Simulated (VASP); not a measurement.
# SO3 (P2_1/c) in VASP: electric field gradients with r2SCAN

Aim: the electric field gradients of SO3 with r2SCAN.

Everything below comes from runs of VASP 6.6.1. Logs are shortened: lines on timing, memory, paths and dates and some standing lists are left out, and cuts for length are marked.

## Step 1: The cell of the first run

Symmetry: P2_1/c, No. 14, monoclinic system. Conventional cell: a = 6.200 Å, b = 4.060 Å, c = 9.310 Å, α = 90.00°, β = 109.83°, γ = 90.00°. S (site symmetry 1) has 4 O at 1.42 to 1.65 Å within 1.9 Å. O (site symmetry 1) has 2 S at 1.65 Å within 2.2 Å. O (site symmetry 1) has 1 S at 1.42 Å within 1.9 Å. Within 1.9 Å of O (site symmetry 1) lie 1 S at 1.42 Å.

## Step 2: Electric field gradients, r2SCAN

The input, POSCAR:

```
SO3
1.0
    6.2000000000      0.0000000000      0.0000000000
    0.0000000000      4.0600000000      0.0000000000
   -3.1582361208      0.0000000000      8.7579475110
S O
4 12
Direct
    0.1793605611      0.0343428688      0.2932188206
    0.8206394389      0.5343428688      0.2067811794
    0.8206394389      0.9656571312      0.7067811794
    0.1793605611      0.4656571312      0.7932188206
    0.0034725069      0.2842642406      0.1674657368
    0.9965274931      0.7842642406      0.3325342632
    0.9965274931      0.7157357594      0.8325342632
    0.0034725069      0.2157357594      0.6674657368
    0.2851647340      0.2029446803      0.4333063598
    0.7148352660      0.7029446803      0.0666936402
    0.7148352660      0.7970553197      0.5666936402
    0.2851647340      0.2970553197      0.9333063598
    0.2944220980      0.8654067314      0.2066230117
    0.7055779020      0.3654067314      0.2933769883
    0.7055779020      0.1345932686      0.7933769883
    0.2944220980      0.6345932686      0.7066230117
```

The input, INCAR.step1:

```
PREC = Accurate
ENCUT = 520
ISMEAR = -1
SIGMA = 0.02
LREAL = Auto
LASPH = T
NELM = 100
NBANDS = 62
GGA = PE
ALGO = Normal
EDIFF = 1E-4
LWAVE = T
LCHARG = F
```

The input, INCAR.step2:

```
PREC = Accurate
ENCUT = 520
EDIFF = 1E-8
ISMEAR = -1
SIGMA = 0.02
LREAL = Auto
LASPH = T
NELM = 100
ALGO = Normal
ISIF = 2
LWAVE = F
LCHARG = F
METAGGA = R2SCAN
LMIXTAU = T
LEFG = T
NBANDS = 62
ISTART = 1
```

The input, KPOINTS:

```
Automatic mesh
0
Gamma
  4 5 3
```

Potentials or basis: VASP PAW PBE potentials, release 64 (S, O).

Launch:

```console
cat potpaw_PBE.64/S/POTCAR potpaw_PBE.64/O/POTCAR > POTCAR
cp INCAR.step1 INCAR
mpirun -np 1 vasp_std > vasp.out
cp INCAR.step2 INCAR
mpirun -np 1 vasp_std > vasp.out
```

OUTCAR:

```text
PREC = Accurate
   ENCUT = 520
   EDIFF = 1E-8
   ISMEAR = -1
   LREAL = Auto
   LASPH = T
   NELM = 100
   ISIF = 2
   METAGGA = R2SCAN
   ISTART = 1

 ion  position               nearest neighbor table
   1  0.179  0.034  0.293-   9 1.42  13 1.42   5 1.65   6 1.65
   2  0.821  0.534  0.207-  10 1.42  14 1.42   6 1.65   5 1.65
   3  0.821  0.966  0.707-  11 1.42  15 1.42   7 1.65   8 1.65
   4  0.179  0.466  0.793-  12 1.42  16 1.42   8 1.65   7 1.65
   5  0.003  0.284  0.167-   1 1.65   2 1.65
   6  0.997  0.784  0.333-   2 1.65   1 1.65
   7  0.997  0.716  0.833-   3 1.65   4 1.65
   8  0.003  0.216  0.667-   4 1.65   3 1.65
   9  0.285  0.203  0.433-   1 1.42
  10  0.715  0.703  0.067-   2 1.42
  11  0.715  0.797  0.567-   3 1.42
  12  0.285  0.297  0.933-   4 1.42
  13  0.294  0.865  0.207-   1 1.42
  14  0.706  0.365  0.293-   2 1.42
  15  0.706  0.135  0.793-   3 1.42
  16  0.294  0.635  0.707-   4 1.42

  LATTYP: Found a simple monoclinic cell.
 ALAT       =     6.2000000000
 B/A-ratio  =     0.6548387097
 C/A-ratio  =     1.4953445976
 COS(beta)  =    -0.3280896444

  Lattice vectors:

 A1 = (   6.2000000000,   0.0000000000,   0.0000000000)
 A2 = (   0.0000000000,  -4.0600000000,   0.0000000000)
 A3 = (  -3.0417638792,   0.0000000000,  -8.7579475110)

Analysis of symmetry for initial positions (statically):
=====================================================================
 Subroutine PRICEL returns:
 Original cell was already a primitive cell.

 Routine SETGRP: Setting up the symmetry group for a
 simple monoclinic supercell.

 Subroutine GETGRP returns: Found  4 space group operations
 (whereof  2 operations were pure point group operations)
 out of a pool of  4 trial point group operations.

The static configuration has the point symmetry S_2 .
 The point group associated with its full space group is C_2h.

Analysis of symmetry for dynamics (positions and initial velocities):
=====================================================================
 Subroutine PRICEL returns:
 Original cell was already a primitive cell.

[... 1508 lines left out ...]
     60       8.6665      0.00000
 [bands above 60 left out]

------------------------ aborting loop because EDIFF is reached ----------------------------------------

  FORCE on cell =-STRESS in cart. coord.  units (eV):
  Direction    XX          YY          ZZ          XY          YZ          ZX
  --------------------------------------------------------------------------------------
  -------------------------------------------------------------------------------------
  Total       -6.2362823     -4.8346229     -9.1864882      0.0000000      0.0000000      1.3233279
  in kB      -45.3227534    -35.1360651    -66.7636455      0.0000000      0.0000000      9.6174070
  external PRESSURE =     -49.0741547 kB  Pullay stress =       0.0000000 kB

 VOLUME and BASIS-vectors are now :
 -----------------------------------------------------------------------------
  energy-cutoff  :      520.00
  volume of cell :      220.46
      direct lattice vectors                 reciprocal lattice vectors
     6.200000000  0.000000000  0.000000000     0.161290323  0.000000000  0.058163505
     0.000000000  4.060000000  0.000000000     0.000000000  0.246305419  0.000000000
    -3.158236121  0.000000000  8.757947511     0.000000000  0.000000000  0.114182004

 POSITION                                       TOTAL-FORCE (eV/Angst)
 -----------------------------------------------------------------------------------
      0.18598      0.13943      2.56800         0.525577     -0.007512      0.196958
      4.43490      2.16943      1.81098        -0.525577     -0.007512     -0.196958
      2.85578      3.92057      6.18995        -0.525577      0.007512     -0.196958
     -1.39314      1.89057      6.94697         0.525577      0.007512      0.196958
     -0.50737      1.15411      1.46666        -0.189050      0.001076      0.467610
      5.12825      3.18411      2.91232         0.189050      0.001076     -0.467610
[... 8 lines left out ...]
      1.86891      0.54645      6.94835         0.875607     -0.545851     -0.646620
     -0.40627      2.57645      6.18857        -0.875607     -0.545851      0.646620
 -----------------------------------------------------------------------------------
    total drift:                                0.000000      0.000000     -0.000000

  FREE ENERGIE OF THE ION-ELECTRON SYSTEM (eV)
  ---------------------------------------------------
  free  energy   TOTEN  =      -121.6189469203 eV

  energy  without entropy=     -121.6189469202  energy(sigma->0) =     -121.61894692

 Electric field gradients (V/A^2)
---------------------------------------------------------------------
 ion       V_xx      V_yy      V_zz      V_xy      V_xz      V_yz
---------------------------------------------------------------------
   1      23.948    19.509   -43.457    34.667    30.501   -88.214
   2      23.948    19.509   -43.457   -34.667    30.501    88.214
   3      23.948    19.509   -43.457    34.667    30.501   -88.214
   4      23.948    19.509   -43.457   -34.667    30.501    88.214
   5       3.933    15.671   -19.604  -152.515    10.682   -59.433
   6       3.933    15.671   -19.604   152.515    10.682    59.433
[... 8 lines left out ...]
  15      27.544   -14.192   -13.353   -63.917   -70.624    41.115
  16      27.544   -14.192   -13.353    63.917   -70.624   -41.115
---------------------------------------------------------------------

 Electric field gradients after diagonalization (V/A^2)
 (convention: |V_zz| > |V_xx| > |V_yy|)
----------------------------------------------------------------------
 ion       V_xx      V_yy      V_zz     asymmetry (V_yy - V_xx)/ V_zz
----------------------------------------------------------------------
   1      84.032    35.696  -119.728       0.404
   2      84.032    35.696  -119.728       0.404
   3      84.032    35.696  -119.728       0.404
   4      84.032    35.696  -119.728       0.404
   5    -151.866   -23.729   175.595       0.730
   6    -151.866   -23.729   175.595       0.730
[... 8 lines left out ...]
  15     -68.386   -54.267   122.653       0.115
  16     -68.386   -54.267   122.653       0.115
----------------------------------------------------------------------

           NMR quadrupolar parameters

 Cq : quadrupolar parameter    Cq=e*Q*V_zz/h
 eta: asymmetry parameters     (V_yy - V_xx)/ V_zz
 Q  : nuclear electric quadrupole moment in mb (millibarn)
----------------------------------------------------------------------
 ion       Cq(MHz)       eta       Q (mb)
----------------------------------------------------------------------
   1      -0.290       0.404       1.000
   2      -0.290       0.404       1.000
   3      -0.290       0.404       1.000
   4      -0.290       0.404       1.000
   5       0.425       0.730       1.000
   6       0.425       0.730       1.000
[... 8 lines left out ...]
  15       0.297       0.115       1.000
  16       0.297       0.115       1.000
----------------------------------------------------------------------
```

OUTCAR.step1:

```text
PREC = Accurate
   ENCUT = 520
   ISMEAR = -1
   LREAL = Auto
   LASPH = T
   NELM = 100
[... 1589 lines left out ...]
     -0.50737      1.15411      1.46666        -0.027694      0.002230      0.045833
      5.12825      3.18411      2.91232         0.027694      0.002230     -0.045833
[... 8 lines left out ...]
      1.86891      0.54645      6.94835         0.218199     -0.143795     -0.160979
     -0.40627      2.57645      6.18857        -0.218199     -0.143795      0.160979
 -----------------------------------------------------------------------------------
    total drift:                                0.000000      0.000000     -0.000000

  FREE ENERGIE OF THE ION-ELECTRON SYSTEM (eV)
  ---------------------------------------------------
  free  energy   TOTEN  =       -92.6825045407 eV

  energy  without entropy=      -92.6825045407  energy(sigma->0) =      -92.68250454
```

Run time: 12 min. Hardware: 1 thread of Intel Xeon Platinum 8559C (Emerald Rapids), shared host; peak memory 0.42 GiB.

Results:

| Quantity | Value |
| --- | --- |
| Free energy | -121.6189 eV |
| Pressure | -4.9 GPa |
| Largest force | 1.218 eV/Å |
| Band gap on the k mesh | 5.76 eV (least direct gap 5.83 eV) |
| Largest electric field gradient by atom | S -119.7; O +175.6, +122.7 (each value once) V/Å² |

Forces in eV/Å, atoms in the order of the input:
```
S    0.526 -0.008  0.197
S   -0.526 -0.008 -0.197
S   -0.526  0.008 -0.197
S    0.526  0.008  0.197
O   -0.189  0.001  0.468
O    0.189  0.001 -0.468
O    0.189 -0.001 -0.468
O   -0.189 -0.001  0.468
O   -0.222 -0.547 -1.061
O    0.222 -0.547  1.061
O    0.222  0.547  1.061
O   -0.222  0.547 -1.061
O   -0.876  0.546  0.647
O    0.876  0.546 -0.647
O    0.876 -0.546 -0.647
O   -0.876 -0.546  0.647
```

Electric field gradients, principal values (V/Å²):
```
atom    least    middle  greatest (by size)
 1 S   35.696    84.032            -119.728
 2 S   35.696    84.032            -119.728
 3 S   35.696    84.032            -119.728
 4 S   35.696    84.032            -119.728
 5 O  -23.729  -151.866             175.595
 6 O  -23.729  -151.866             175.595
 7 O  -23.729  -151.866             175.595
 8 O  -23.729  -151.866             175.595
 9 O  -53.559   -69.106             122.666
10 O  -53.559   -69.106             122.666
11 O  -53.559   -69.106             122.666
12 O  -53.559   -69.106             122.666
13 O  -54.267   -68.386             122.653
14 O  -54.267   -68.386             122.653
15 O  -54.267   -68.386             122.653
16 O  -54.267   -68.386             122.653
```

Caveat: the cell stands under tension; without QUAD_EFG the Cq values of the log hold for a quadrupole moment of 1 mb, not for the nuclei; the PAW data sets were made with another functional, which shifts forces and pressure a little. A k mesh can miss the band edges.
